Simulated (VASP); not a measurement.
# How U changes NiI2

Wanted: how far the results for NiI2 hang on the Hubbard correction. The start is a cell from a database of measured crystal structures.

Program: VASP 6.6.1. Level of theory: PBEsol, spin-polarised from a ferromagnetic start (one magnetic atom a cell); plane waves and PAW (I, Ni), in the first sound run; inputs show where later runs differ. Results are calculated unless marked as measured.

This is a report of a sequence of runs, with most program output left out.

The database entry behind the starting cell differs from later determinations by our own check (an axis about 0.9 % short against later determinations), so it need not match the best structure at ambient conditions.

## Step 1: The starting structure

It takes space group R-3m (No. 166, trigonal). Conventional cell: a = 3.892 Å, b = 3.892 Å, c = 19.634 Å, α = 90.00°, β = 90.00°, γ = 120.00°. Nearest to I lie 3 Ni at 2.78 Å. Nearest to Ni lie 6 I at 2.78 Å. Farther neighbours and most contacts between anions are not listed.

Coordinates:

```cif
data_structure
_symmetry_space_group_name_H-M 'R-3m:H'
_symmetry_Int_Tables_number 166
_cell_length_a 3.8920
_cell_length_b 3.8920
_cell_length_c 19.6340
_cell_angle_alpha 90.000
_cell_angle_beta 90.000
_cell_angle_gamma 120.000
_cell_volume 257.56
loop_
_atom_site_label
_atom_site_type_symbol
_atom_site_symmetry_multiplicity
_atom_site_Wyckoff_symbol
_atom_site_fract_x
_atom_site_fract_y
_atom_site_fract_z
_atom_site_occupancy
I1 I 6 c 0.66667 0.33333 0.08333 1
Ni1 Ni 3 a 0.00000 0.00000 0.00000 1
```

## Step 2: Series over U, U 0, J 0

U penalises partly filled orbitals; repeating the run over U shows how far moments and gap depend on it.

The input, INCAR:

```
SYSTEM = NiI2
PREC = Accurate
ENCUT = 350
EDIFF = 1E-06
NELM = 150
ISMEAR = 0
SIGMA = 0.05
LREAL = .FALSE.
ALGO = Normal
GGA = PS
NBANDS = 18
ISPIN = 2
MAGMOM = 0 0 1
LASPH = .TRUE.
LMAXMIX = 4
LORBIT = 11
LWAVE = .FALSE.
LCHARG = .FALSE.
KPAR = 2
AMIX = 0.2
BMIX = 1E-04
AMIX_MAG = 0.8
BMIX_MAG = 1E-04
NEDOS = 1200
```

The input, POSCAR:

```
NiI2
1.0
    1.9460000000      1.1235236238      6.5446666667
   -1.9460000000      1.1235236238      6.5446666667
    0.0000000000     -2.2470472477      6.5446666667
I Ni
2 1
Direct
    0.7500000000      0.7500000000      0.7500000000
    0.2500000000      0.2500000000      0.2500000000
    0.0000000000      0.0000000000      0.0000000000
```

The input, KPOINTS:

```
Automatic mesh
0
Gamma
5 5 5
0 0 0
```

The projector-augmented-wave data sets are I and Ni (PBE family, release 64).

Run with:

```
mpirun -np 2 vasp_std
```

The job ended after 71 s (2 MPI ranks of Intel Xeon Platinum 8259CL at 2.50GHz (Skylake/Cascade Lake), shared host; peak memory 0.61 GiB).

The cell holds one magnetic atom, so no antiferromagnetic order fits into it. The k-mesh is coarse for a metal. The PAW data sets were made with PBE, which is usual practice but a small mismatch for other functionals. Oxides and halides of Ni are often magnetic insulators, and a metal at this level, without U or exact exchange, may be an artefact.

This step gave:

```yaml
electronic_cycles: 15
electrons: 24
free_energy_toten: -9.776 eV
energy_at_zero_smearing: -9.776 eV
fermi_energy: 4.954 eV
moment_of_the_cell_from_the_last_line_of_the_log: 1.914 μB
metallic: yes
```

Spin moment in the PAW sphere by atom:

```csv
atom,spin moment in the PAW sphere (μB)
I1,0.23
I2,0.23
Ni3,1.21
```

Force by atom:

```csv
atom,x (eV/Å),y (eV/Å),z (eV/Å),size
I1,0.00,0.00,-1.01,1.01
I2,0.00,0.00,1.01,1.01
Ni3,0.00,0.00,0.00,0.00
```

Energy at zero smearing: -9.77563 eV.

## Step 3: Series over U, U 1, J 0

This step: PBEsol, DFT+U (Ni d 1 eV), spin-polarised from a ferromagnetic start (one magnetic atom a cell); plane waves and PAW (I, Ni) (VASP 6.6.1).

INCAR, as its differences from that of step 2:

```diff
@@ -13,2 +13,8 @@
 MAGMOM = 0 0 1
+LDAU = .TRUE.
+LDAUTYPE = 2
+LDAUL = -1 2
+LDAUU = 0 1
+LDAUJ = 0 0
+LDAUPRINT = 1
 LASPH = .TRUE.
```

POSCAR is that of step 2.

KPOINTS is that of step 2.

Run with:

```
mpirun -np 2 vasp_std
```

Wall time 70 s (2 MPI ranks); peak memory 0.6 GiB.

The gap is read on the k-mesh alone, so it is an upper bound where the band edges lie off the mesh.

This step gave:

| Property | Result |
| --- | --- |
| electronic cycles | 16 |
| free energy (TOTEN) | -9.329 eV |
| energy at zero smearing | -9.328 eV |
| Fermi energy | 4.950 eV |
| moment of the cell, from the last line of the log | 1.995 μB |
| metallic | no |
| gap on the k-mesh | 0.1071 eV |
| least direct gap on the k-mesh | 0.3238 eV |

Spin moment in the PAW sphere by atom:

```csv
atom,spin moment in the PAW sphere (μB)
I1,0.24
I2,0.24
Ni3,1.29
```

Force by atom:

```csv
atom,x (eV/Å),y (eV/Å),z (eV/Å),size
I1,0.000,0.000,-0.970,0.970
I2,0.000,0.000,0.970,0.970
Ni3,0.000,0.000,0.000,0.000
```

Energy at zero smearing: -9.32838 eV.

## Step 4: Series over U, U 5, J 0

This step: PBEsol, DFT+U (Ni d 5 eV), spin-polarised from a ferromagnetic start (one magnetic atom a cell); plane waves and PAW (I, Ni) (VASP 6.6.1).

INCAR, as its differences from that of step 3:

```diff
@@ -16,3 +16,3 @@
 LDAUL = -1 2
-LDAUU = 0 1
+LDAUU = 0 5
 LDAUJ = 0 0
```

POSCAR is that of step 3.

KPOINTS is that of step 3.

Run with:

```
mpirun -np 2 vasp_std
```

Wall time 1.8 min (2 MPI ranks); peak memory 0.6 GiB.

Energy at zero smearing: -7.84046 eV.

The run ends at a pressure of -1.89 GPa, with forces up to 0.76 eV/Å.

## Step 5: Series over U, U 6, J 0.9

This step: PBEsol, DFT+U (Ni d 6 eV), spin-polarised from a ferromagnetic start (one magnetic atom a cell); plane waves and PAW (I, Ni) (VASP 6.6.1).

INCAR, as its differences from that of step 4:

```diff
@@ -14,6 +14,6 @@
 LDAU = .TRUE.
-LDAUTYPE = 2
+LDAUTYPE = 4
 LDAUL = -1 2
-LDAUU = 0 5
-LDAUJ = 0 0
+LDAUU = 0 6
+LDAUJ = 0 0.9
 LDAUPRINT = 1
```

POSCAR is that of step 4.

KPOINTS is that of step 4.

Run with:

```
mpirun -np 2 vasp_std
```

The job ended after 69 s (2 MPI ranks; peak memory 0.6 GiB; 2.1 min of CPU time).

Energy at zero smearing: -7.58346 eV.

The run ends at a pressure of -2.12 GPa, with forces up to 0.78 eV/Å.

## Step 6: Series over U, U 8, J 0

This step: PBEsol, DFT+U (Ni d 8 eV), spin-polarised from a ferromagnetic start (one magnetic atom a cell); plane waves and PAW (I, Ni) (VASP 6.6.1).

INCAR, as its differences from that of step 5:

```diff
@@ -14,6 +14,6 @@
 LDAU = .TRUE.
-LDAUTYPE = 4
+LDAUTYPE = 2
 LDAUL = -1 2
-LDAUU = 0 6
-LDAUJ = 0 0.9
+LDAUU = 0 8
+LDAUJ = 0 0
 LDAUPRINT = 1
```

POSCAR is that of step 5.

KPOINTS is that of step 5.

Run with:

```
mpirun -np 2 vasp_std
```

It took 97 s on 2 MPI ranks; peak memory 0.61 GiB.

Spin moment in the PAW sphere by atom:

```csv
atom,spin moment in the PAW sphere (μB)
I1,0.11
I2,0.11
Ni3,1.68
```

Energy at zero smearing: -7.02832 eV.

The run ends at a pressure of -1.06 GPa, with forces up to 0.61 eV/Å.

## Step 7: Summary

This step: DFT+U series, PBEsol; plane waves and PAW (VASP 6.6.1).

This step runs nothing: it gathers the runs above.

Energies at different U are not comparable. U series, by row:

```csv
U (eV),J (eV),LDAUTYPE,start,energy (eV/atom),mean moment (μB),gap on the mesh (eV),pressure (GPa)
0,0,-,fm,-3.259,1.214,0,-3.469
1,0,2,fm,-3.109,1.29,0.1071,-3.006
5,0,2,fm,-2.613,1.502,0.9374,-1.893
6,0.9,4,fm,-2.528,1.489,0.5961,-2.123
8,0,2,fm,-2.343,1.679,1.662,-1.057
```

## Step 8: Summary of results

```yaml
u_0_ev_j_0_ev_fm_start: mean size of the moments 1.21 μB
u_1_ev_j_0_ev_fm_start: mean size of the moments 1.29 μB
u_5_ev_j_0_ev_fm_start: mean size of the moments 1.50 μB
u_6_ev_j_0p9_ev_fm_start: mean size of the moments 1.49 μB
u_8_ev_j_0_ev_fm_start: mean size of the moments 1.68 μB
```

In words: For the ferromagnetic start without J, from U = 0 to 8 eV the mean moment goes from 1.21 to 1.68 μB, the gap on the mesh from 0.00 to 1.66 eV, and the pressure goes from -3.5 to -1.1 GPa. A jump between neighbouring rows can also mean that the runs ended in different spin or orbital states. U acts inside the PAW spheres, so the same number means something else in a code with other projectors.

[Lines on the potential files, build, host, timing and source positions are cut from VASP's logs without a mark.]

[Logs are printed without paths, hosts, clocks, repeated set-up lines and the standing remarks that a program may print on its own settings, such as how far it seeks lower states.]

[Hosts, paths, dates, database ids (printed as entryN), source tags and the programs' standing remarks are cut or masked in the printed files.]

[Runs that stopped without an error message from VASP are left out.]

[In band tables of VASP the shares of atoms and orbitals are scaled to a sum of 1 inside the atoms' spheres.]
